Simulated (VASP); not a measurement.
# Sr2NiWO6 with r2SCAN: from relaxation to properties, part 5 of 7

Wanted: the relaxed cell of Sr2NiWO6 and its properties. The start is a cell from a database of measured crystal structures.

VASP 6.6.1, plane waves and PAW; the level of theory is named at each step.

Still holding for the runs below: The cell holds one magnetic atom, so no antiferromagnetic order fits into it. Experiment finds antiferromagnetic order in this phase (below 56 K, arxiv:2303.14370), so this ferromagnetic run describes another state. The valence top and the conduction bottom belong to opposite spins.

So far, gap on the k-mesh (eV): step 3 (relaxing cell and atoms (r2SCAN)) 2.18.

## (6) Density of states (r2SCAN)

Level of this step: r2SCAN, spin-polarised from a ferromagnetic start; plane waves and PAW (Sr_sv, Ni, W, O) (VASP).

Here the states are counted by energy and projected on the atoms. The mesh is finer than in the run before.

File INCAR:

```
SYSTEM = Sr2NiWO6
PREC = Accurate
ENCUT = 520
EDIFF = 1E-06
NELM = 100
ISMEAR = -5
SIGMA = 0.05
LREAL = .FALSE.
ALGO = Normal
METAGGA = R2SCAN
LASPH = .TRUE.
NBANDS = 67
ISPIN = 2
MAGMOM = -0.002 -0.002 1.685 0.064 0.046 0.046 0.046 0.046 0.045 0.045
LMAXMIX = 4
LORBIT = 11
LWAVE = .FALSE.
LCHARG = .FALSE.
KPAR = 8
NEDOS = 2001
```

File POSCAR:

```
Sr2NiWO6
1.0
   -2.7750362826      2.7750388521      3.9742880162
    2.7750362826     -2.7750388521      3.9742880162
    2.7750388521      2.7750362826     -3.9742880162
Sr Ni W O
2 1 1 6
Direct
    0.7500000000      0.2500000000      0.5000000000
    0.2500000000      0.7500000000      0.5000000000
    0.0000000000      0.0000000000      0.0000000000
    0.5000000000      0.5000000000      0.0000000000
    0.2241369928      0.2914338586      0.5155708514
    0.2914338586      0.7758630072      0.0672968658
    0.7758630072      0.7085661414      0.4844291486
    0.7085661414      0.2241369928      0.9327031342
    0.2580131857      0.2580131857      0.0000000000
    0.7419868143      0.7419868143      0.0000000000
```

File KPOINTS:

```
Automatic mesh
0
Gamma
9 9 9
0 0 0
```

PAW data sets: Sr_sv, Ni, W and O (PBE family, release 64).

The run is started by

```console
$ mpirun -np 8 vasp_std
```

The program printed:

```text
[... set-up lines as in an earlier step ...]
 entering main loop
       N       E                     dE             d eps       ncg     rms          rms(c)
DAV:   1     0.519622051960E+03    0.51962E+03   -0.33362E+04 28148   0.112E+03
DAV:   2    -0.121398182216E+03   -0.64102E+03   -0.58635E+03 30242   0.327E+02
DAV:   3    -0.186890127039E+03   -0.65492E+02   -0.62423E+02 34373   0.107E+02
DAV:   4    -0.190684603455E+03   -0.37945E+01   -0.37271E+01 44680   0.193E+01
DAV:   5    -0.190748904782E+03   -0.64301E-01   -0.64028E-01 36181   0.259E+00    0.609E+01
DAV:   6    -0.156932377920E+03    0.33817E+02   -0.72663E+01 40138   0.523E+01    0.371E+01
DAV:   7    -0.155125345650E+03    0.18070E+01   -0.16568E+01 35486   0.587E+01    0.208E+01
DAV:   8    -0.155593441787E+03   -0.46810E+00   -0.35308E+00 38614   0.930E+00    0.133E+01
DAV:   9    -0.155617055099E+03   -0.23613E-01   -0.31474E-01 39931   0.407E+00    0.318E+00
DAV:  10    -0.155619840653E+03   -0.27856E-02   -0.92011E-02 38681   0.298E+00    0.129E+00
DAV:  11    -0.155623191310E+03   -0.33507E-02   -0.14566E-02 39439   0.107E+00    0.722E-01
DAV:  12    -0.155623325805E+03   -0.13450E-03   -0.16605E-03 34656   0.261E-01    0.362E-01
DAV:  13    -0.155623630074E+03   -0.30427E-03   -0.51773E-04 35713   0.234E-01    0.103E-01
DAV:  14    -0.155623657317E+03   -0.27242E-04   -0.10112E-04 35414   0.552E-02    0.350E-02
DAV:  15    -0.155623659347E+03   -0.20303E-05   -0.65721E-06 37443   0.190E-02    0.115E-02
DAV:  16    -0.155623657946E+03    0.14010E-05   -0.20504E-06 27079   0.165E-02    0.578E-03
DAV:  17    -0.155623657475E+03    0.47047E-06   -0.71506E-07 16511   0.613E-03
   1 F= -.15562366E+03 E0= -.15562366E+03  d E =0.000000E+00  mag=     2.0000
```

Run time: 18 min. Hardware: 8 MPI ranks of Intel Xeon Platinum 8259CL at 2.50GHz (Skylake/Cascade Lake), shared host; peak memory 9.9 GiB.

OUTCAR, selected parts (step 6):

```text
   k-points           NKPTS =    105   k-points in BZ     NKDIM =    105   number of bands    NBANDS=     67

   NELECT =      72.0000    total number of electrons

 E-fermi :   3.7285

 k-point     2 :       0.1111    0.0000    0.0000
  band No.  band energies     occupation
    ...
     33       2.3968      1.00000
     34       2.6273      1.00000
     35       2.6992      1.00000
     36       2.7325      1.00000
     37       2.8022      1.00000
     38       6.5468      0.00000
     39       6.5618      0.00000
     40       6.6603      0.00000
     41       9.0611      0.00000
     42       9.5299      0.00000
    ...

  Total       -0.0138488     -0.0138488     -0.0701424     -0.0000037      0.0000000     -0.0000000
  in kB       -0.1812447     -0.1812447     -0.9179822     -0.0000484      0.0000000     -0.0000000
  external PRESSURE =      -0.4268239 kB  Pullay stress =       0.0000000 kB

 POSITION                                       TOTAL-FORCE (eV/Angst)
 -----------------------------------------------------------------------------------
      0.00000      2.77504      1.98714         0.000000     -0.000000      0.000000
      2.77504     -0.00000      1.98714         0.000000     -0.000000      0.000000
      0.00000      0.00000      0.00000         0.000000     -0.000000      0.000000
      0.00000      0.00000      3.97429         0.000000     -0.000000      0.000000
      1.61748      1.24398      0.00000         0.004523      0.002313     -0.000000
      1.53106     -1.15756      3.97429        -0.002313      0.004523      0.000000
      1.15756      1.53106      3.97429        -0.004523     -0.002313      0.000000
      1.24398      3.93259      0.00000         0.002313     -0.004523      0.000000
      0.00000      0.00000      2.05084         0.000000     -0.000000      0.001769
      0.00000      0.00000      5.89774         0.000000     -0.000000     -0.001769
 -----------------------------------------------------------------------------------
    total drift:                                0.000000      0.000000      0.000000

  FREE ENERGIE OF THE ION-ELECTRON SYSTEM (eV)
  ---------------------------------------------------
  free  energy   TOTEN  =      -155.6236574754 eV

  energy  without entropy=     -155.6236574754  energy(sigma->0) =     -155.62365748

[... 10 parts as in an earlier step ...]

[... 13 further parts left out ...]
```

Numbers from this step:

```yaml
irreducible_k_points: 105
free_energy_toten: -155.6237 eV
fermi_energy: 3.728 eV
pressure: -0.04268 GPa
valence_top_at_k: 0.4444, 0, 0
conduction_bottom_at_k: -0.4444, -0.4444, 0.4444
least_direct_gap_at_k: -0.4444, -0.4444, 0.4444
gap_on_the_k_mesh: 2.210 eV
least_direct_gap_on_the_k_mesh: 2.329 eV
```

The density of states has structure finer than the step of the table below, so its rows give means over 0.5 eV, whole bins alone (the curve runs from -12.0 to 6.82 eV). Peaks (eV: height): total down -5.61: 10.1, -4.80: 6.97, -0.33: 6.17, 3.33: 6.83; total up -1.50: 7.05, -1.23: 7.11, -1.05: 8.60, 2.88: 7.29; O p up -5.79: 2.63, -2.12: 3.17, -1.50: 3.28, -1.05: 3.80; O p down -5.61: 4.83, -3.73: 3.00, -1.85: 3.92, -1.32: 3.18; Ni d up -3.37: 1.07, -1.50: 2.25, -1.23: 3.15, -1.05: 3.26.

States under -12.0 eV and over 6.8 eV are left out. Table of density of states by energy, zero at the valence-band top; means over each step; 7 of 22 lines; values in states/eV/cell:

```
energy (eV)  total down  total up   O p up  O p down  Ni d up  Ni d down   W d up
       -7.5           0         0        0         0        0          0        0
       -7.0      0.0366     0.312    0.145    0.0169  0.00565     4.7e-5   0.0972
       -6.5        1.13      1.54    0.715     0.532   0.0905    0.00720    0.375
       -6.0       0.956      3.53     1.57     0.453    0.506     0.0123    0.803
       -5.5        4.69      2.37     1.00      2.18    0.147      0.159    0.467
       -5.0        4.28      4.38     1.80      1.85    0.312      0.103     1.03
       -4.5        1.44      2.84     1.23     0.662    0.616     0.0318    0.178
       -4.0        2.06      2.87     1.43      1.12    0.368     0.0996   0.0409
       -3.5        4.14      3.08     1.30      2.19    0.796      0.463   0.0510
       -3.0        3.47      2.49     1.22      1.83    0.444      0.462   0.0673
       -2.5        3.07      4.33     2.34      1.80    0.593      0.217   0.0910
       -2.0        5.29      4.62     2.58      3.36    0.673      0.307   0.0828
       -1.5        3.94      4.75     2.22      2.64     1.49      0.192   0.0555
       -1.0        1.92      5.79     2.36      1.08     2.45      0.405   0.0615
       -0.5        4.18      2.21    0.926     0.750    0.937       3.02   0.0407
        0.0        1.41     0.878    0.390     0.312    0.346      0.970  0.00660
        0.5           0         0        0         0        0          0        0
        1.0           0         0        0         0        0          0        0
        1.5           0         0        0         0        0          0        0
        2.0      0.0123         0        0    7.4e-4        0    0.00668        0
        2.5        1.35     0.286   0.0447     0.128  0.00841      0.677    0.183
        3.0        5.73      4.66    0.946     0.933   0.0570       1.57     2.93
        3.5        2.91      1.05    0.269     0.577  0.00213       1.03    0.657
        4.0      5.2e-4         0        0         0        0          0        0
        4.5           0         0        0         0        0          0        0
        5.0     0.00126   0.00149   1.6e-5    1.2e-5        0          0        0
        5.5       0.101     0.106  0.00320   0.00307        0     2.7e-5   1.5e-4
        6.0       0.338     0.380   0.0198    0.0176   1.6e-4     1.3e-4   0.0135
        6.5        1.08      1.42   0.0999    0.0725  0.00264    0.00361    0.224
```

The gap on this mesh is 2.21 eV. In the top eV of the valence band the largest shares in the PAW spheres are Ni d 58 % and O p 30 %. The rest lies in smaller channels or between the spheres.

## (7) Volume scan with r2SCAN

An equation of state needs energies on both sides of the minimum, all on one mesh and cutoff.

Changes to INCAR since step 6:

```diff
@@ -5,3 +5,3 @@
 NELM = 100
-ISMEAR = -5
+ISMEAR = 0
 SIGMA = 0.05
@@ -11,3 +11,3 @@
 LASPH = .TRUE.
-NBANDS = 67
+NBANDS = 53
 ISPIN = 2
@@ -19,2 +19,2 @@
 KPAR = 8
-NEDOS = 2001
+ISIF = 2
```

Changes to POSCAR since step 6:

```diff
@@ -2,5 +2,5 @@
 1.0
-   -2.7750362826      2.7750388521      3.9742880162
-    2.7750362826     -2.7750388521      3.9742880162
-    2.7750388521      2.7750362826     -3.9742880162
+   -2.7183869936      2.7183895107      3.8931573327
+    2.7183869936     -2.7183895107      3.8931573327
+    2.7183895107      2.7183869936     -3.8931573327
 Sr Ni W O
```

File KPOINTS:

```
Automatic mesh
0
Gamma
6 6 6
0 0 0
```

The run is started by

```console
$ mpirun -np 8 vasp_std
```

The program printed:

```text
[... set-up lines as in an earlier step ...]
 entering main loop
       N       E                     dE             d eps       ncg     rms          rms(c)
DAV:   1     0.574029126590E+03    0.57403E+03   -0.35540E+04  7632   0.144E+03
DAV:   2    -0.110785812370E+03   -0.68481E+03   -0.63364E+03  8293   0.399E+02
DAV:   3    -0.185627078355E+03   -0.74841E+02   -0.72522E+02  9460   0.139E+02
DAV:   4    -0.189864968308E+03   -0.42379E+01   -0.41969E+01 12456   0.262E+01
DAV:   5    -0.189983482542E+03   -0.11851E+00   -0.11814E+00 10819   0.376E+00    0.689E+01
DAV:   6    -0.156542946373E+03    0.33441E+02   -0.10468E+02 10954   0.675E+01    0.401E+01
DAV:   7    -0.154703985411E+03    0.18390E+01   -0.20219E+01  9942   0.801E+01    0.231E+01
DAV:   8    -0.155284585231E+03   -0.58060E+00   -0.51849E+00 11271   0.130E+01    0.145E+01
DAV:   9    -0.155312004787E+03   -0.27420E-01   -0.42941E-01 11255   0.500E+00    0.334E+00
DAV:  10    -0.155311783088E+03    0.22170E-03   -0.10721E-01 10780   0.363E+00    0.107E+00
DAV:  11    -0.155314965351E+03   -0.31823E-02   -0.17094E-02 11031   0.126E+00    0.496E-01
DAV:  12    -0.155315246777E+03   -0.28143E-03   -0.23007E-03 10419   0.284E-01    0.274E-01
DAV:  13    -0.155315358925E+03   -0.11215E-03   -0.51533E-04 11156   0.221E-01    0.974E-02
DAV:  14    -0.155315401655E+03   -0.42730E-04   -0.92806E-05 10348   0.642E-02    0.337E-02
DAV:  15    -0.155315403151E+03   -0.14955E-05   -0.62829E-06  9676   0.249E-02    0.951E-03
DAV:  16    -0.155315401898E+03    0.12532E-05   -0.16630E-06  6459   0.138E-02    0.538E-03
DAV:  17    -0.155315402053E+03   -0.15511E-06   -0.74627E-07  4856   0.562E-03
   1 F= -.15531540E+03 E0= -.15531540E+03  d E =-.265842E-11  mag=     2.0000
```

Run time: 5.1 min. Hardware: 8 MPI ranks; peak memory 4.7 GiB; 41 min of CPU time.

From OUTCAR (step 7):

```text
   k-points           NKPTS =     36   k-points in BZ     NKDIM =     36   number of bands    NBANDS=     53

   ENCUT  =  520.0 eV  38.22 Ry    6.18 a.u.  10.17 10.17 10.17*2*pi/ulx,y,z

   NELECT =      72.0000    total number of electrons

 E-fermi :   4.7623

 spin component 1
 k-point     1 :       0.0000    0.0000    0.0000
  band No.  band energies     occupation
    ...
     33       2.7603      1.00000
     34       2.8314      1.00000
     35       3.2603      1.00000
     36       3.2603      1.00000
     37       3.2621      1.00000
     38       7.3622      0.00000
     39       7.3622      0.00000
     40       7.4881      0.00000
     41       9.4602      0.00000
     42      10.1499      0.00000
    ...

 k-point     2 :       0.1667    0.0000   -0.0000
  band No.  band energies     occupation
    ...
     33       2.8982      1.00000
     34       3.1097      1.00000
     35       3.1616      1.00000
     36       3.5750      1.00000
     37       3.6566      1.00000
     38       7.3794      0.00000
     39       7.4084      0.00000
     40       7.5154      0.00000
     41       9.8111      0.00000
     42      10.4590      0.00000
    ...

  Total        9.8361937      9.8361937     10.0522613      0.0000245      0.0000000      0.0000000
  in kB      136.9470687    136.9470687    139.9553278      0.0003416      0.0000000      0.0000000
  external PRESSURE =     137.9498217 kB  Pullay stress =       0.0000000 kB

 POSITION                                       TOTAL-FORCE (eV/Angst)
 -----------------------------------------------------------------------------------
      0.00000      2.71839      1.94658        -0.000000     -0.000000      0.000000
      2.71839     -0.00000      1.94658        -0.000000     -0.000000      0.000000
      0.00000      0.00000      0.00000        -0.000000     -0.000000      0.000000
      0.00000      0.00000      3.89316        -0.000000     -0.000000      0.000000
      1.58446      1.21858      0.00000        -0.598115     -0.739819     -0.000000
      1.49980     -1.13393      3.89316         0.739819     -0.598115      0.000000
      1.13393      1.49980      3.89316         0.598115      0.739819      0.000000
      1.21858      3.85232      0.00000        -0.739819      0.598115      0.000000
      0.00000      0.00000      2.00897        -0.000000     -0.000000     -0.960053
      0.00000      0.00000      5.77734        -0.000000     -0.000000      0.960053
 -----------------------------------------------------------------------------------
    total drift:                                0.000000      0.000000      0.000000

  FREE ENERGIE OF THE ION-ELECTRON SYSTEM (eV)
  ---------------------------------------------------
  free  energy   TOTEN  =      -155.3154020528 eV

  energy  without entropy=     -155.3154020528  energy(sigma->0) =     -155.31540205

 magnetization (x)
# of ion       s       p       d       tot
------------------------------------------
    1       -0.000  -0.000  -0.002  -0.002
    2       -0.000  -0.000  -0.002  -0.002
    3        0.005   0.003   1.662   1.671
    4        0.013   0.026   0.027   0.067
    5        0.007   0.041   0.000   0.048
    6        0.007   0.041   0.000   0.048
    7        0.007   0.041   0.000   0.048
    8        0.007   0.041   0.000   0.048
    9        0.007   0.040   0.000   0.047
   10        0.007   0.040   0.000   0.047
--------------------------------------------------
tot          0.059   0.275   1.687   2.020

[... 2 parts as in an earlier step ...]

[... 18 further parts left out ...]
```

The scan keeps the cell's shape and the fractional positions fixed.

This step gave:

```yaml
bands: 53
irreducible_k_points: 36
free_energy_toten: -155.3154 eV
fermi_energy: 4.762 eV
pressure: 13.79 GPa
valence_top_at_k: 0.5, 0, 0
conduction_bottom_at_k: 0.5, 0.5, 0.5
least_direct_gap_at_k: 0.5, 0.5, 0.5
gap_on_the_k_mesh: 2.132 eV
least_direct_gap_on_the_k_mesh: 2.38 eV
```

Force by atom:

```
atom  x (eV/Å)  y (eV/Å)  z (eV/Å)   size
 Sr1     0.000     0.000     0.000  0.000
 Sr2     0.000     0.000     0.000  0.000
 Ni3     0.000     0.000     0.000  0.000
  W4     0.000     0.000     0.000  0.000
  O5    -0.598    -0.740     0.000  0.951
  O6     0.740    -0.598     0.000  0.951
  O7     0.598     0.740     0.000  0.951
  O8    -0.740     0.598     0.000  0.951
  O9     0.000     0.000    -0.960  0.960
 O10     0.000     0.000     0.960  0.960
```

The pressure here is 13.79 GPa.

(Part 5 of 7 ends here.)

[Lines on the potential files, build, host, timing and source positions are cut from VASP's logs without a mark.]

[Logs are printed without paths, hosts, clocks, repeated set-up lines and the standing remarks that a program may print on its own settings, such as how far it seeks lower states.]

[Hosts, paths, dates, database ids (printed as entryN), source tags and the programs' standing remarks are cut or masked in the printed files.]

[A measured line is paired with the nearest computed mode of its activity, which favours agreement.]

[In band tables of VASP the shares of atoms and orbitals are scaled to a sum of 1 inside the atoms' spheres.]
